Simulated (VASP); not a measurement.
# Ca2Ge (Fm-3m): band edges, masses and strain

The runs below take Ca2Ge at its given cell and follow the band edges through several levels. The start is a computed cell from the Materials Project.

Main program and level: VASP 6.6.1; LDA; plane waves and PAW (Ca_sv, Ge_d), in the first sound run; inputs show where later runs differ.

Report form: the programs' logs are mostly left out.

**1. The starting structure**

It takes space group Fm-3m (No. 225, cubic). The conventional cell has a = 7.187 Å, b = 7.187 Å, c = 7.187 Å, α = 90.00°, β = 90.00°, γ = 90.00°. Nearest to Ca lie 4 Ge at 3.11 Å. Nearest to Ge lie 8 Ca at 3.11 Å. Farther neighbours are not listed.

**2. Relaxation of the atoms**

The cell is kept as given; the atoms are relaxed first, so that no residual force shifts the band edges.

The input, INCAR:

```
SYSTEM = Ca2Ge
PREC = Accurate
ENCUT = 410
EDIFF = 1E-06
NELM = 100
ISMEAR = 0
SIGMA = 0.02
LREAL = .FALSE.
ALGO = Normal
GGA = CA
NBANDS = 23
LORBIT = 11
LWAVE = .FALSE.
LCHARG = .FALSE.
KPAR = 4
IBRION = 2
NSW = 40
ISIF = 2
EDIFFG = -0.005
```

The input, POSCAR:

```
Ca2Ge
1.0
    0.0000000000      3.5937050000      3.5937050000
    3.5937050000      0.0000000000      3.5937050000
    3.5937050000      3.5937050000      0.0000000000
Ca Ge
2 1
Direct
    0.7500000000      0.7500000000      0.7500000000
    0.2500000000      0.2500000000      0.2500000000
    0.0000000000      0.0000000000      0.0000000000
```

The input, KPOINTS:

```
Automatic mesh
0
Gamma
8 8 8
0 0 0
```

Potentials, in the order of the species: Ca_sv and Ge_d (LDA family, release 64).

The run is started by

```bash
> mpirun -np 4 vasp_std
```

The job ended after 33 s (4 MPI ranks of AMD EPYC 7R43, shared host; peak memory 0.64 GiB).

The gap is read on the k-mesh alone, so it is an upper bound where the band edges lie off the mesh. The run keeps the 48 symmetry operations of its start, so it cannot find a distortion of lower symmetry.

The forces vanish from the start, and no atom moves.

Numbers from this step:

* SCF cycles: 13
* electrons: 34
* bands: 23
* irreducible k-points: 29
* symmetry operations: 48
* free energy (TOTEN): -11.53 eV
* Fermi energy: 2.133 eV
* pressure: -2.620 GPa
* metallic: no
* valence top at k: 0.5, 0.5, 0
* conduction bottom at k: 0.5, 0.5, 0
* least direct gap at k: 0.5, 0.5, 0
* gap on the k-mesh: 0.5449 eV
* least direct gap on the k-mesh: 0.5449 eV

**3. Bands on a dense mesh**

A dense even mesh and a path are solved together, since either alone can miss a band edge.

INCAR: that of step 2 with these lines changed.

```diff
@@ -10,3 +10,3 @@
 GGA = CA
-NBANDS = 23
+NBANDS = 30
 LORBIT = 11
@@ -15,5 +15,2 @@
 KPAR = 4
-IBRION = 2
-NSW = 40
 ISIF = 2
-EDIFFG = -0.005
```

POSCAR is that of step 2.

The input, KPOINTS:

```
Automatic mesh
0
Gamma
10 10 10
0 0 0
```

The input, KPOINTS_OPT:

```
Line mode
24
Line-mode
Reciprocal
  0.00000000   0.00000000   0.00000000 GAMMA
  0.50000000   0.00000000   0.50000000 X

  0.50000000   0.00000000   0.50000000 X
  0.50000000   0.25000000   0.75000000 W

  0.50000000   0.25000000   0.75000000 W
  0.37500000   0.37500000   0.75000000 K

  0.37500000   0.37500000   0.75000000 K
  0.00000000   0.00000000   0.00000000 GAMMA

  0.00000000   0.00000000   0.00000000 GAMMA
  0.50000000   0.50000000   0.50000000 L

  0.50000000   0.50000000   0.50000000 L
  0.62500000   0.25000000   0.62500000 U

  0.62500000   0.25000000   0.62500000 U
  0.50000000   0.25000000   0.75000000 W

  0.50000000   0.25000000   0.75000000 W
  0.50000000   0.50000000   0.50000000 L

  0.50000000   0.50000000   0.50000000 L
  0.37500000   0.37500000   0.75000000 K

  0.62500000   0.25000000   0.62500000 U
  0.50000000   0.00000000   0.50000000 X
```

The run is started by

```bash
> mpirun -np 4 vasp_std
```

The job ended after 3.7 min (4 MPI ranks; peak memory 0.98 GiB; 15 min of CPU time).

Numbers from this step:

* bands: 30
* irreducible k-points: 47
* Fermi energy: 2.146 eV
* pressure: -2.625 GPa
* least gap on mesh and path: 0.5452 eV
* least direct gap on mesh and path: 0.5452 eV
* valence top at k: 0.5, 0, 0.5
* conduction bottom at k: 0.5, 0, 0.5
* least direct gap at k: 0.5, 0, 0.5

Electronic bands along the path, in eV, zero at the valence-band top; v1 is the highest filled band, c1 the lowest empty one:

```csv
point,v4,v3,v2,v1,c1,c2,c3,c4
Γ,-7.30,-0.40,-0.40,-0.40,1.18,1.81,1.81,4.95
0.48 of the way,-6.98,-1.51,-0.21,-0.21,1.53,2.08,2.94,3.35
X,-6.58,-1.99,0.00,0.00,0.55,1.64,2.45,3.81
0.52 of the way,-6.58,-1.77,-0.52,-0.20,0.88,2.08,2.53,3.59
W,-6.58,-1.24,-1.24,-0.31,1.12,2.52,2.52,3.37
0.48 of the way,-6.59,-1.50,-0.99,-0.19,1.07,2.39,2.61,3.31
K,-6.60,-1.60,-0.93,-0.01,0.97,2.31,2.64,3.26
0.48 of the way,-6.91,-1.53,-0.46,-0.17,1.89,2.12,3.18,3.54
Γ,-7.30,-0.40,-0.40,-0.40,1.18,1.81,1.81,4.95
0.52 of the way,-7.02,-1.45,-0.23,-0.23,2.02,2.02,2.74,3.70
L,-6.75,-1.95,-0.08,-0.08,2.40,2.40,2.52,2.91
0.52 of the way,-6.68,-1.72,-0.68,-0.05,1.55,2.58,2.74,3.18
U,-6.60,-1.60,-0.93,-0.01,0.97,2.31,2.64,3.26
0.52 of the way,-6.59,-1.50,-0.99,-0.19,1.07,2.39,2.61,3.31
W,-6.58,-1.24,-1.24,-0.31,1.12,2.52,2.52,3.37
0.48 of the way,-6.66,-1.65,-0.79,-0.09,1.45,2.54,2.83,3.02
L,-6.75,-1.95,-0.08,-0.08,2.40,2.40,2.52,2.91
0.48 of the way,-6.69,-1.76,-0.61,-0.05,1.63,2.55,2.77,3.21
K,-6.60,-1.60,-0.93,-0.01,0.97,2.31,2.64,3.26
jump to U,-6.60,-1.60,-0.93,-0.01,0.97,2.31,2.64,3.26
0.52 of the way,-6.58,-1.90,-0.33,0.00,0.69,1.87,2.49,3.67
X,-6.58,-1.99,0.00,0.00,0.55,1.64,2.45,3.81
```

Of the projections kept (Ca, Ge), the largest for each band there; the rest of the weight can lie on other orbitals:

```csv
point,v4,v3,v2,v1,c1,c2,c3,c4
Γ,Ge 0.94,Ge 0.55,Ge 0.55,Ge 0.55,Ge 0.73,Ca 0.97,Ca 0.97,Ca 0.95
X,Ge 0.95,Ge 0.57,Ge 0.76,Ge 0.76,Ca 0.94,Ca 0.95,Ca 1.00,Ca 0.99
W,Ge 0.95,Ge 0.61,Ge 0.61,Ge 0.75,Ca 0.75,Ca 0.94,Ca 0.94,Ca 0.97
K,Ge 0.95,Ge 0.59,Ge 0.66,Ge 0.72,Ca 0.87,Ca 0.86,Ca 0.99,Ca 0.97
Γ,Ge 0.94,Ge 0.55,Ge 0.55,Ge 0.55,Ge 0.73,Ca 0.97,Ca 0.97,Ca 0.95
L,Ge 0.94,Ge 0.62,Ge 0.63,Ge 0.63,Ca 0.96,Ca 0.96,Ca 0.74,Ca 0.85
```

At this level the gap is 0.55 eV. At -2.6 GPa the cell is away from the equilibrium volume of this level: left free, it would shrink.

**4. Effective masses**

Masses follow from the curvature at each edge; two step lengths test the parabola and the numerical noise.

The input, INCAR:

```
SYSTEM = Ca2Ge
PREC = Accurate
ENCUT = 410
EDIFF = 1E-08
NELM = 100
ISMEAR = 0
SIGMA = 0.02
LREAL = .FALSE.
ALGO = Normal
GGA = CA
NBANDS = 23
LORBIT = 11
LWAVE = .FALSE.
LCHARG = .FALSE.
KPAR = 4
```

POSCAR is that of step 3.

The input, KPOINTS:

```
Automatic mesh
0
Gamma
8 8 8
0 0 0
```

The input, KPOINTS_OPT:

```
points round the band edges
26
Reciprocal
  0.5000000000   0.0000000000   0.5000000000 1
  0.5000000000   0.0000000000   0.5000000000 1
  0.5000000000  -0.0045756473   0.4954243527 1
  0.5000000000   0.0045756473   0.5045756473 1
  0.4954243527   0.0000000000   0.4954243527 1
  0.5045756473  -0.0000000000   0.5045756473 1
  0.4954243527  -0.0045756473   0.5000000000 1
  0.5045756473   0.0045756473   0.5000000000 1
  0.5000000000  -0.0171586774   0.4828413226 1
  0.5000000000   0.0171586774   0.5171586774 1
  0.4828413226   0.0000000000   0.4828413226 1
  0.5171586774  -0.0000000000   0.5171586774 1
  0.4828413226  -0.0171586774   0.5000000000 1
  0.5171586774   0.0171586774   0.5000000000 1
  0.5000000000  -0.0045756473   0.4954243527 1
  0.5000000000   0.0045756473   0.5045756473 1
  0.4954243527   0.0000000000   0.4954243527 1
  0.5045756473  -0.0000000000   0.5045756473 1
  0.4954243527  -0.0045756473   0.5000000000 1
  0.5045756473   0.0045756473   0.5000000000 1
  0.5000000000  -0.0171586774   0.4828413226 1
  0.5000000000   0.0171586774   0.5171586774 1
  0.4828413226   0.0000000000   0.4828413226 1
  0.5171586774  -0.0000000000   0.5171586774 1
  0.4828413226  -0.0171586774   0.5000000000 1
  0.5171586774   0.0171586774   0.5000000000 1
```

The run is started by

```bash
> mpirun -np 4 vasp_std
```

The job ended after 51 s (4 MPI ranks; peak memory 0.76 GiB; 3.3 min of CPU time).

This step gave:

| Item | Value |
| --- | --- |
| SCF cycles | 17 |
| bands | 23 |
| irreducible k-points | 29 |
| Fermi energy | 2.132 eV |
| pressure | -2.623 GPa |
| least direct gap at k | 0.5, 0.5, 0 |

Central differences; holes have negative curvature. Effective masses along the Cartesian axes:

```
edge  band from the gap  direction  step (Å⁻¹)  mass (electron masses)
 VBM                 -1          x       0.008                 -0.5123
 VBM                 -2          x       0.008                 -0.2795
 VBM                 -1          y       0.008                  -3.063
 VBM                 -2          y       0.008                  -3.064
 VBM                 -1          z       0.008                 -0.5123
 VBM                 -2          z       0.008                 -0.2795
 VBM                 -1          x        0.03                 -0.5213
 VBM                 -2          x        0.03                 -0.2814
 VBM                 -1          y        0.03                  -3.081
 VBM                 -2          y        0.03                  -3.081
 VBM                 -1          z        0.03                 -0.5213
 VBM                 -2          z        0.03                 -0.2814
 CBM                  1          x       0.008                  0.3689
 CBM                  1          y       0.008                  0.5213
 CBM                  1          z       0.008                  0.3689
 CBM                  1          x        0.03                  0.3741
 CBM                  1          y        0.03                  0.5184
 CBM                  1          z        0.03                  0.3741
```

The run ends at a pressure of -2.62 GPa.

**5. Bands with spin-orbit coupling**

This step: LDA, spin-orbit coupling; plane waves and PAW (Ca_sv, Ge_d) (VASP 6.6.1).

Spin-orbit coupling can split and shift the band edges, more so for heavy elements, so the bands are solved again with spinors.

The input, INCAR:

```
SYSTEM = Ca2Ge
PREC = Accurate
ENCUT = 410
EDIFF = 1E-06
NELM = 100
ISMEAR = 0
SIGMA = 0.02
LREAL = .FALSE.
ALGO = Normal
GGA = CA
LNONCOLLINEAR = .TRUE.
MAGMOM = 0 0 0 0 0 0 0 0 0
NBANDS = 46
GGA_COMPAT = .FALSE.
LASPH = .TRUE.
LSORBIT = .TRUE.
LORBIT = 11
LWAVE = .FALSE.
LCHARG = .FALSE.
KPAR = 4
ISIF = 2
```

POSCAR is that of step 4.

KPOINTS is that of step 4.

The input, KPOINTS_OPT:

```
Line mode
16
Line-mode
Reciprocal
  0.00000000   0.00000000   0.00000000 GAMMA
  0.50000000   0.00000000   0.50000000 X

  0.50000000   0.00000000   0.50000000 X
  0.50000000   0.25000000   0.75000000 W

  0.50000000   0.25000000   0.75000000 W
  0.37500000   0.37500000   0.75000000 K

  0.37500000   0.37500000   0.75000000 K
  0.00000000   0.00000000   0.00000000 GAMMA

  0.00000000   0.00000000   0.00000000 GAMMA
  0.50000000   0.50000000   0.50000000 L

  0.50000000   0.50000000   0.50000000 L
  0.62500000   0.25000000   0.62500000 U

  0.62500000   0.25000000   0.62500000 U
  0.50000000   0.25000000   0.75000000 W

  0.50000000   0.25000000   0.75000000 W
  0.50000000   0.50000000   0.50000000 L

  0.50000000   0.50000000   0.50000000 L
  0.37500000   0.37500000   0.75000000 K

  0.62500000   0.25000000   0.62500000 U
  0.50000000   0.00000000   0.50000000 X
```

The run is started by

```bash
> mpirun -np 4 vasp_ncl
```

Wall time 7.7 min (4 MPI ranks); peak memory 1.8 GiB; 31 min of CPU time.

LASPH is on here and off in scalar runs of this session, so a comparison with those holds both changes.

Numbers from this step:

| Quantity | Value |
| --- | --- |
| SCF cycles | 13 |
| bands | 46 |
| free energy (TOTEN) | -11.54 eV |
| Fermi energy | 2.134 eV |
| pressure | -2.656 GPa |
| least gap on mesh and path | 0.5122 eV |
| least direct gap on mesh and path | 0.5123 eV |
| conduction bottom at k | 0.5, 0.5, 0 |
| least direct gap at k | 0.5, 0, 0.5 |

The spin moment in the PAW sphere vanishes on all atoms.

On-site spin-orbit energy by atom:

| atom | on-site spin-orbit energy (eV) |
| --- | --- |
| Ca1 | -0.0063 |
| Ca2 | -0.0063 |
| Ge3 | -0.0198 |

Electronic bands along the path, in eV, zero at the valence-band top; v1 is the highest filled band, c1 the lowest empty one:

```
          point     v4     v3     v2     v1    c1    c2    c3    c4
              Γ  -0.40  -0.40  -0.40  -0.40  1.15  1.15  1.78  1.78
0.47 of the way  -0.29  -0.29  -0.22  -0.22  1.52  1.52  2.03  2.03
              X  -0.07  -0.07   0.00   0.00  0.51  0.51  1.61  1.61
0.53 of the way  -0.57  -0.57  -0.24  -0.24  0.85  0.85  2.06  2.06
              W  -1.24  -1.24  -0.34  -0.34  1.09  1.09  2.48  2.48
0.53 of the way  -1.01  -1.01  -0.20  -0.20  1.02  1.02  2.34  2.34
              K  -0.96  -0.96  -0.04  -0.04  0.93  0.93  2.28  2.28
0.53 of the way  -0.43  -0.43  -0.23  -0.23  1.89  1.89  2.01  2.01
              Γ  -0.40  -0.40  -0.40  -0.40  1.15  1.15  1.78  1.78
0.47 of the way  -0.33  -0.33  -0.25  -0.25  1.94  1.94  1.94  1.94
              L  -0.15  -0.15  -0.06  -0.06  2.36  2.36  2.37  2.37
0.53 of the way  -0.73  -0.73  -0.08  -0.08  1.50  1.50  2.55  2.55
              U  -0.96  -0.96  -0.04  -0.04  0.93  0.93  2.28  2.28
0.47 of the way  -1.01  -1.01  -0.20  -0.20  1.02  1.02  2.34  2.34
              W  -1.24  -1.24  -0.34  -0.34  1.09  1.09  2.48  2.48
0.53 of the way  -0.73  -0.73  -0.11  -0.11  1.52  1.52  2.49  2.49
              L  -0.15  -0.15  -0.06  -0.06  2.36  2.36  2.37  2.37
0.53 of the way  -0.73  -0.73  -0.08  -0.08  1.50  1.50  2.55  2.55
              K  -0.96  -0.96  -0.04  -0.04  0.93  0.93  2.28  2.28
      jump to U  -0.96  -0.96  -0.04  -0.04  0.93  0.93  2.28  2.28
0.53 of the way  -0.36  -0.36  -0.03  -0.03  0.65  0.65  1.83  1.83
              X  -0.07  -0.07   0.00   0.00  0.51  0.51  1.61  1.61
```

Of the projections kept (Ca, Ge), the largest for each band there; the rest of the weight can lie on other orbitals:

```csv
point,v4,v3,v2,v1,c1,c2,c3,c4
Γ,Ge 0.54,Ge 0.54,Ge 0.54,Ge 0.54,Ge 0.73,Ge 0.73,Ca 0.97,Ca 0.97
X,Ge 0.77,Ge 0.77,Ge 0.76,Ge 0.76,Ca 0.94,Ca 0.94,Ca 0.95,Ca 0.95
W,Ge 0.60,Ge 0.60,Ge 0.74,Ge 0.74,Ca 0.75,Ca 0.75,Ca 0.94,Ca 0.94
K,Ge 0.66,Ge 0.66,Ge 0.71,Ge 0.71,Ca 0.87,Ca 0.87,Ca 0.86,Ca 0.86
Γ,Ge 0.54,Ge 0.54,Ge 0.54,Ge 0.54,Ge 0.73,Ge 0.73,Ca 0.97,Ca 0.97
L,Ge 0.64,Ge 0.64,Ge 0.62,Ge 0.62,Ca 0.96,Ca 0.96,Ca 0.96,Ca 0.96
```

**6. Effective masses with spin-orbit coupling**

The masses are taken again with the coupling, at the edges of the step before.

INCAR: that of step 5 with these lines changed.

```diff
@@ -3,3 +3,3 @@
 ENCUT = 410
-EDIFF = 1E-06
+EDIFF = 1E-08
 NELM = 100
@@ -20,2 +20 @@
 KPAR = 4
-ISIF = 2
```

POSCAR is that of step 5.

KPOINTS is that of step 5.

The input, KPOINTS_OPT:

```
points round the band edges
26
Reciprocal
  0.5000000000   0.0000000000   0.5000000000 1
  0.5000000000   0.5000000000   0.0000000000 1
  0.5000000000  -0.0045756473   0.4954243527 1
  0.5000000000   0.0045756473   0.5045756473 1
  0.4954243527   0.0000000000   0.4954243527 1
  0.5045756473  -0.0000000000   0.5045756473 1
  0.4954243527  -0.0045756473   0.5000000000 1
  0.5045756473   0.0045756473   0.5000000000 1
  0.5000000000  -0.0171586774   0.4828413226 1
  0.5000000000   0.0171586774   0.5171586774 1
  0.4828413226   0.0000000000   0.4828413226 1
  0.5171586774  -0.0000000000   0.5171586774 1
  0.4828413226  -0.0171586774   0.5000000000 1
  0.5171586774   0.0171586774   0.5000000000 1
  0.5000000000   0.4954243527  -0.0045756473 1
  0.5000000000   0.5045756473   0.0045756473 1
  0.4954243527   0.5000000000  -0.0045756473 1
  0.5045756473   0.5000000000   0.0045756473 1
  0.4954243527   0.4954243527   0.0000000000 1
  0.5045756473   0.5045756473  -0.0000000000 1
  0.5000000000   0.4828413226  -0.0171586774 1
  0.5000000000   0.5171586774   0.0171586774 1
  0.4828413226   0.5000000000  -0.0171586774 1
  0.5171586774   0.5000000000   0.0171586774 1
  0.4828413226   0.4828413226   0.0000000000 1
  0.5171586774   0.5171586774  -0.0000000000 1
```

The run is started by

```bash
> mpirun -np 4 vasp_ncl
```

It took 3.2 min on 4 MPI ranks; peak memory 1.7 GiB; 13 min of CPU time.

Numbers from this step:

| Item | Value |
| --- | --- |
| SCF cycles | 16 |
| Fermi energy | 2.135 eV |
| pressure | -2.623 GPa |
| least direct gap at k | 0.5, 0.5, 0 |

The spin moment in the PAW sphere vanishes on all atoms.

On-site spin-orbit energy by atom:

| atom | on-site spin-orbit energy (eV) |
| --- | --- |
| Ca1 | -0.0063 |
| Ca2 | -0.0063 |
| Ge3 | -0.0198 |

Central differences; holes have negative curvature. Effective masses along the Cartesian axes:

| edge | band from the gap | direction | step (Å⁻¹) | mass (electron masses) |
| --- | --- | --- | --- | --- |
| VBM | -1 | x | 0.008 | -0.3478 |
| VBM | -2 | x | 0.008 | -0.3478 |
| VBM | -1 | y | 0.008 | -3.091 |
| VBM | -2 | y | 0.008 | -3.091 |
| VBM | -1 | z | 0.008 | -0.3478 |
| VBM | -2 | z | 0.008 | -0.3478 |
| VBM | -1 | x | 0.03 | -0.356 |
| VBM | -2 | x | 0.03 | -0.356 |
| VBM | -1 | y | 0.03 | -3.108 |
| VBM | -2 | y | 0.03 | -3.108 |
| VBM | -1 | z | 0.03 | -0.356 |
| VBM | -2 | z | 0.03 | -0.356 |
| CBM | 1 | x | 0.008 | 0.3679 |
| CBM | 2 | x | 0.008 | 0.3679 |
| CBM | 1 | y | 0.008 | 0.3679 |
| CBM | 2 | y | 0.008 | 0.3679 |
| CBM | 1 | z | 0.008 | 0.5209 |
| CBM | 2 | z | 0.008 | 0.5209 |
| CBM | 1 | x | 0.03 | 0.3731 |
| CBM | 2 | x | 0.03 | 0.3731 |
| CBM | 1 | y | 0.03 | 0.3731 |
| CBM | 2 | y | 0.03 | 0.3731 |
| CBM | 1 | z | 0.03 | 0.518 |
| CBM | 2 | z | 0.03 | 0.518 |

**7. Dielectric tensor, Born charges and zone-centre modes**

This step: LDA; plane waves and PAW (Ca_sv, Ge_d) (VASP 6.6.1).

Perturbation theory gives the screening, the Born charges and the zone-centre modes; it wants a tight threshold.

The input, INCAR:

```
SYSTEM = Ca2Ge
PREC = Accurate
ENCUT = 410
EDIFF = 1E-08
NELM = 100
ISMEAR = 0
SIGMA = 0.02
LREAL = .FALSE.
ALGO = Normal
GGA = CA
NBANDS = 23
LORBIT = 11
LWAVE = .FALSE.
LCHARG = .FALSE.
KPAR = 4
IBRION = 8
LEPSILON = .TRUE.
```

POSCAR is that of step 6.

The input, KPOINTS:

```
Automatic mesh
0
Gamma
10 10 10
0 0 0
```

The run is started by

```bash
> mpirun -np 4 vasp_std
```

Elapsed: 34 min, on 4 MPI ranks; peak memory 2.6 GiB; 2.2 h of CPU time.

Energies printed during the response cycles are not total energies of the cell. With a direct gap this small, the dielectric response converges slowly with the mesh, so tensor and charges are uncertain; a mesh that holds the point of the least gap tends to give too large a tensor.

This step gave:

```yaml
bands: 23
irreducible_k_points: 47
pressure_of_the_cell: -2.619 GPa
largest_force_of_the_cell: 0 eV/Å
fermi_energy: 2.132 eV
valence_top_at_k: 0.5, 0.5, 0
gap_on_the_k_mesh: 0.5454 eV
least_direct_gap_on_the_k_mesh: 0.5454 eV
```

Electronic dielectric tensor with local fields:

```
12.92  0.00  0.00
 0.00 12.92  0.00
 0.00  0.00 12.92
```

Ionic part of the static dielectric tensor:

```
8.59 0.00 0.00
0.00 8.59 0.00
0.00 0.00 8.59
```

Born effective charge (e), principal values of the symmetric part by kind of site:

```csv
atom,atoms with these values,low,middle,high,mean
Ca1,2,1.84,1.84,1.84,1.84
Ge3,1,-3.67,-3.67,-3.67,-3.67
```

In full for Ca1:

```
1.84 0.00 0.00
0.00 1.84 0.00
0.00 0.00 1.84
```

Infrared lines, with heights relative to the strongest:

```csv
position (cm⁻¹),lines merged,"squared mode dipole, relative"
148,3,100
182,3,0.0
```

Transverse limit, no LO-TO splitting. The modes at Γ (shares of kinetic energy by element, %):

```
mode  frequency (cm⁻¹)  symmetry      IR  Ca %  Ge %
   1              -0.9  acoustic  1.2e-5    52    48
   2              -0.9  acoustic  1.2e-5    52    48
   3              -0.9  acoustic  1.2e-5    52    48
   4             148.1       T1u    0.35    48    52
   5             148.1       T1u    0.35    48    52
   6             148.1       T1u    0.35    48    52
   7             181.8       T2g       0   100     0
   8             181.8       T2g       0   100     0
   9             181.8       T2g       0   100     0
```

Displacements in mode 5 (148.1 cm⁻¹), the largest set to 1:
```
Ca1 -0.16 -0.07 -0.92
Ca2 -0.16 -0.07 -0.92
Ge3  0.18  0.07  1.00
```

Displacements in mode 7 (181.8 cm⁻¹), the largest set to 1:
```
Ca1 -0.39  1.00  0.26
Ca2  0.39 -1.00 -0.26
Ge3  0.00  0.00  0.00
```

[end of part 1 of 3]

[Lines on the potential files, build, host, timing and source positions are cut from VASP's logs without a mark.]

[Logs are printed without paths, hosts, clocks, repeated set-up lines and the standing remarks that a program may print on its own settings, such as how far it seeks lower states.]

[Hosts, paths, dates, database ids (printed as entryN), source tags and the programs' standing remarks are cut or masked in the printed files.]

[In band tables of VASP the shares of atoms and orbitals are scaled to a sum of 1 inside the atoms' spheres.]
